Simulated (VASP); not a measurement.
# CuPd (Pm-3m) in VASP: a series of runs

One crystal, CuPd, is run at these levels: PBEsol; tasks: electric field gradients.

Program: VASP 6.6.1. These are calculated values, not measurements. Logs are shortened: lines on timing, memory, paths and dates and some standing lists are left out, and cuts for length are marked.

## (1) The undisturbed crystal

The structure is cubic, space group Pm-3m (No. 221). The conventional cell has a = 2.988 Å, b = 2.988 Å, c = 2.988 Å, α = 90.00°, β = 90.00°, γ = 90.00°. Cu (site symmetry m-3m) is surrounded by 8 Pd at 2.59 Å. Pd (site symmetry m-3m) has 8 Cu at 2.59 Å as nearest neighbours.

## (2) Electric field gradients, PBEsol (volume scaled by 1.02, PAW files)

Contents of INCAR:

```
PREC = Accurate
ENCUT = 520
EDIFF = 1E-8
ISMEAR = -1
SIGMA = 0.05
LREAL = F
LASPH = T
NELM = 80
ALGO = Normal
ISIF = 2
LWAVE = F
LCHARG = F
GGA = PS
LEFG = T
NBANDS = 18
```

Contents of KPOINTS:

```
Automatic mesh
0
Gamma
  14 14 14
```

Contents of POSCAR:

```
CuPd
1.0
    3.0077886562      0.0000000000      0.0000000000
    0.0000000000      3.0077886562      0.0000000000
    0.0000000000      0.0000000000      3.0077886562
Cu Pd
1 1
Direct
    0.0000000000      0.0000000000      0.0000000000
    0.5000000000      0.5000000000      0.5000000000
```

Potentials or basis: VASP PAW PBE potentials, release 64 (Cu, Pd).

Run with:

```console
$ cat potpaw_PBE.64/Cu/POTCAR potpaw_PBE.64/Pd/POTCAR > POTCAR
$ mpirun -np 1 vasp_std > vasp.out
```

OUTCAR:

```text
PREC = Accurate
   ENCUT = 520
   EDIFF = 1E-8
   ISMEAR = -1
   LREAL = F
   LASPH = T
   NELM = 80
   ISIF = 2
   GGA = PS

 ion  position               nearest neighbor table
   1  0.000  0.000  0.000-   2 2.60   2 2.60   2 2.60   2 2.60   2 2.60   2 2.60   2 2.60   2 2.60

   2  0.500  0.500  0.500-   1 2.60   1 2.60   1 2.60   1 2.60   1 2.60   1 2.60   1 2.60   1 2.60

  LATTYP: Found a simple cubic cell.
 ALAT       =     3.0077886562

  Lattice vectors:

 A1 = (   3.0077886562,   0.0000000000,   0.0000000000)
 A2 = (   0.0000000000,   3.0077886562,   0.0000000000)
 A3 = (   0.0000000000,   0.0000000000,   3.0077886562)

Analysis of symmetry for initial positions (statically):
=====================================================================
 Subroutine PRICEL returns:
 Original cell was already a primitive cell.

 Routine SETGRP: Setting up the symmetry group for a
 simple cubic supercell.

 Subroutine GETGRP returns: Found 48 space group operations
 (whereof 48 operations were pure point group operations)
 out of a pool of 48 trial point group operations.

The static configuration has the point symmetry O_h .

Analysis of symmetry for dynamics (positions and initial velocities):
=====================================================================
 Subroutine PRICEL returns:
 Original cell was already a primitive cell.

 Routine SETGRP: Setting up the symmetry group for a
 simple cubic supercell.

 Subroutine GETGRP returns: Found 48 space group operations
 (whereof 48 operations were pure point group operations)
 out of a pool of 48 trial point group operations.

The dynamic configuration has the point symmetry O_h .

 Subroutine INISYM returns: Found 48 space group operations
 (whereof 48 operations are pure point group operations),
 and found     1 'primitive' translations

----------------------------------------------------------------------------------------

                                     Primitive cell

  volume of cell :      27.2108

  direct lattice vectors                    reciprocal lattice vectors
     3.007788656  0.000000000  0.000000000     0.332470168  0.000000000  0.000000000
     0.000000000  3.007788656  0.000000000     0.000000000  0.332470168  0.000000000
     0.000000000  0.000000000  3.007788656     0.000000000  0.000000000  0.332470168

  length of vectors
     3.007788656  3.007788656  3.007788656     0.332470168  0.332470168  0.332470168

  position of ions in fractional coordinates (direct lattice)
     0.000000000  0.000000000  0.000000000
     0.500000000  0.500000000  0.500000000

  ion indices of the primitive-cell ions
   primitive index   ion index
                 1           1
                 2           2

----------------------------------------------------------------------------------------

 KPOINTS: Automatic mesh

Automatic generation of k-mesh.
 Grid dimensions read from file:
 generate k-points for:   14   14   14

 Generating k-lattice:

  Cartesian coordinates                     Fractional coordinates (reciprocal lattice)
     0.023747869  0.000000000  0.000000000     0.071428571  0.000000000  0.000000000
     0.000000000  0.023747869  0.000000000     0.000000000  0.071428571  0.000000000
     0.000000000  0.000000000  0.023747869     0.000000000  0.000000000  0.071428571

  Length of vectors
     0.023747869  0.023747869  0.023747869

  Shift w.r.t. Gamma in fractional coordinates (k-lattice)
     0.000000000  0.000000000  0.000000000

 Subroutine IBZKPT returns following result:
 ===========================================

 Found    120 irreducible k-points:

 Following reciprocal coordinates:
            Coordinates               Weight
  0.000000  0.000000  0.000000      1.000000
  0.071429  0.000000  0.000000      6.000000
  0.142857  0.000000  0.000000      6.000000
  0.214286  0.000000  0.000000      6.000000
  0.285714  0.000000  0.000000      6.000000
  0.357143  0.000000  0.000000      6.000000
[... 16 lines left out ...]
  0.285714  0.214286  0.000000     24.000000
  0.357143  0.214286  0.000000     24.000000
 [... further k-points ...]
   k-points           NKPTS =    120   k-points in BZ     NKDIM =    120   number of bands    NBANDS=     18
   number of dos      NEDOS =    301   number of ions     NIONS =      2
   total plane-waves  NPLWV =  13824
   dimension x,y,z NGX =    24 NGY =   24 NGZ =   24
   dimension x,y,z NGXF=    48 NGYF=   48 NGZF=   48
   ions per type =               1   1
   NGX,Y,Z   is equivalent  to a cutoff of  13.27, 13.27, 13.27 a.u.
   NGXF,Y,Z  is equivalent  to a cutoff of  26.53, 26.53, 26.53 a.u.
 SYSTEM =  unknown system
   PREC   = accura    normal or accurate (medium, high low for compatibility)
   ISTART =      0    job   : 0-new  1-cont  2-samecut
   ICHARG =      2    charge: 1-file 2-atom 10-const
   ISPIN  =      1    spin polarized calculation?
   LNONCOLLINEAR =      F non collinear calculations
   LSORBIT =      F    spin-orbit coupling
   LASPH  =      T    aspherical Exc in radial PAW
   ENCUT  =  520.0 eV  38.22 Ry    6.18 a.u.   5.59  5.59  5.59*2*pi/ulx,y,z
   NELM   =     80;   NELMIN=  2; NELMDL= -5     # of ELM steps
   EDIFF  = 0.1E-07   stopping-criterion for ELM
   LREAL  =      F    real-space projection
   EDIFFG = 0.1E-06   stopping-criterion for IOM
   NSW    =      0    number of steps for IOM
   IBRION =     -1    ionic relax: 0-MD 1-quasi-New 2-CG
   NFREE  =      0    steps in history (QN), initial steepest desc. (CG)
   ISIF   =      2    stress and relaxation
   ISYM   =      2    0-nonsym 1-usesym 2-fastsym
   POTIM  = 0.5000    time-step for ionic-motion
   TEBEG  =    0.0;   TEEND  =   0.0 temperature during run
   PSTRESS=    0.0 pullay stress
   NELECT =      21.0000    total number of electrons
   NUPDOWN=      -1.0000    fix difference up-down
   EMIN   =  10.00;   EMAX   =-10.00  energy-range for DOS
   EFERMI =   0.00;   METHOD = LEGACY
   ISMEAR =    -1;   SIGMA  =   0.05  broadening in eV -4-tet -1-fermi 0-gaus
   EFERMI_NEDOS =   21; number of points for ismear=-14 and -15
   IALGO  =     38    algorithm
   IMIX   =      4    mixing-type and parameters
     AMIX     =   0.40;   BMIX     =  1.00
     AMIX_MAG =   1.60;   BMIX_MAG =  1.00
  volume/ion in A,a.u.               =      13.61        91.81
  Fermi-wavevector in a.u.,A,eV,Ry     =   1.501645  2.837698 30.680291  2.254938
  Thomas-Fermi vector in A             =   2.612989
   LORBIT       =      0    0 simple, 1 ext, 2 COOP (PROOUT), +10 PAW based schemes
   GGA     = PS    functional components
   LHFCALC =     F    Hartree Fock is set to
   AEXX    =    0.0000 exact exchange contribution
   IVDW    =     0    specifies the selected vdW correction
   LEPSILON=     F    determine dielectric tensor
   LRPA    =     F    only Hartree local field effects (RPA)
 non-spin polarized calculation
  energy-cutoff  :      520.00
  volume of cell :       27.21
 maximum number of plane-waves:       756
 NGX is ok and might be reduce to    24
   NGX = 11   NGY = 11   NGZ = 11

 number of electron      21.0000012 magnetization

 Free energy of the ion-electron system (eV)
  ---------------------------------------------------
  ext. energy  EPLUGINS =         0.00000000
  ---------------------------------------------------
  free energy    TOTEN  =       -10.47120133 eV

  energy without entropy =      -10.45835022  energy(sigma->0) =      -10.46477577

 E-fermi :   7.8842     XC(G=0): -13.0087

 val. band max:        7.8817983059   @ k =   0.5000   0.4286   0.0000
 cond. band min:       7.8992210274   @ k =   0.3571   0.2857   0.1429
 fundamental gap:      0.0174227215
 Fermi energy:         7.8841596719

 k-point     1 :       0.0000    0.0000    0.0000
  band No.  band energies     occupation
      1       0.2343      2.00000
      2       3.5218      2.00000
      3       3.5218      2.00000
      4       5.5381      2.00000
      5       5.5381      2.00000
      6       5.5381      2.00000
[... 10 lines left out ...]
     17      24.4764      0.00000
     18      29.8255      0.00000

 k-point     2 :       0.0714    0.0000    0.0000
  band No.  band energies     occupation
      1       0.3311      2.00000
      2       3.5599      2.00000
      3       3.5701      2.00000
      4       5.5373      2.00000
      5       5.5373      2.00000
      6       5.5629      2.00000
[... 10 lines left out ...]
     17      24.9967      0.00000
     18      29.6293      0.00000
[... 442 lines left out ...]
 k-point    24 :       0.3571    0.2143    0.0000
  band No.  band energies     occupation
      1       2.8074      2.00000
      2       4.0322      2.00000
      3       4.8932      2.00000
      4       5.0546      2.00000
      5       5.6035      2.00000
      6       5.6108      2.00000
[... 10 lines left out ...]
     17      26.6140      0.00000
     18      27.1394      0.00000

 [... further k-points ...]
[... 5 lines left out ...]
  --------------------------------------------------------------------------------------
  -------------------------------------------------------------------------------------
  Total       -1.2531745     -1.2531745     -1.2531745     -0.0000000      0.0000000     -0.0000000
  in kB      -73.7870569    -73.7870569    -73.7870569     -0.0000000      0.0000000     -0.0000000
  external PRESSURE =     -73.7870569 kB  Pullay stress =       0.0000000 kB

 VOLUME and BASIS-vectors are now :
 -----------------------------------------------------------------------------
  energy-cutoff  :      520.00
  volume of cell :       27.21
      direct lattice vectors                 reciprocal lattice vectors
     3.007788656  0.000000000  0.000000000     0.332470168  0.000000000  0.000000000
     0.000000000  3.007788656  0.000000000     0.000000000  0.332470168  0.000000000
     0.000000000  0.000000000  3.007788656     0.000000000  0.000000000  0.332470168

 POSITION                                       TOTAL-FORCE (eV/Angst)
 -----------------------------------------------------------------------------------
      0.00000      0.00000      0.00000         0.000000      0.000000      0.000000
      1.50389      1.50389      1.50389         0.000000      0.000000      0.000000
 -----------------------------------------------------------------------------------
    total drift:                                0.000000      0.000000     -0.000000

  FREE ENERGIE OF THE ION-ELECTRON SYSTEM (eV)
  ---------------------------------------------------
  free  energy   TOTEN  =       -10.4712013331 eV

  energy  without entropy=      -10.4583502165  energy(sigma->0) =      -10.46477577

 Electric field gradients (V/A^2)
---------------------------------------------------------------------
 ion       V_xx      V_yy      V_zz      V_xy      V_xz      V_yz
---------------------------------------------------------------------
   1      -0.000    -0.000     0.000     0.000    -0.000     0.000
   2      -0.000     0.000    -0.000    -0.000    -0.000     0.000
---------------------------------------------------------------------

 Electric field gradients after diagonalization (V/A^2)
 (convention: |V_zz| > |V_xx| > |V_yy|)
----------------------------------------------------------------------
 ion       V_xx      V_yy      V_zz     asymmetry (V_yy - V_xx)/ V_zz
----------------------------------------------------------------------
   1      -0.000    -0.000     0.000       0.044
   2      -0.000     0.000    -0.000      -0.079
----------------------------------------------------------------------

           NMR quadrupolar parameters

 Cq : quadrupolar parameter    Cq=e*Q*V_zz/h
 eta: asymmetry parameters     (V_yy - V_xx)/ V_zz
 Q  : nuclear electric quadrupole moment in mb (millibarn)
----------------------------------------------------------------------
 ion       Cq(MHz)       eta       Q (mb)
----------------------------------------------------------------------
   1       0.000       0.044       1.000
   2      -0.000      -0.079       1.000
----------------------------------------------------------------------
```

Wall time 20 s (1 thread of Intel Xeon 6975P-C (Granite Rapids), shared host); peak memory 0.18 GiB.

What came out:

| Item | Value |
| --- | --- |
| Free energy | -10.4712 eV |
| Pressure | -7.4 GPa |
| Band gap on the k mesh | none (metal or under the smearing width) |

Electric field gradients, principal values (V/Å²):
| atom | Vxx | Vyy | Vzz |
| --- | --- | --- | --- |
| 1 Cu | 0.000 | 0.000 | 0.000 |
| 2 Pd | 0.000 | 0.000 | 0.000 |

Caveat: the PAW data sets were made with another functional, which shifts forces and pressure a little.

(Part 1 of 2 ends here.)
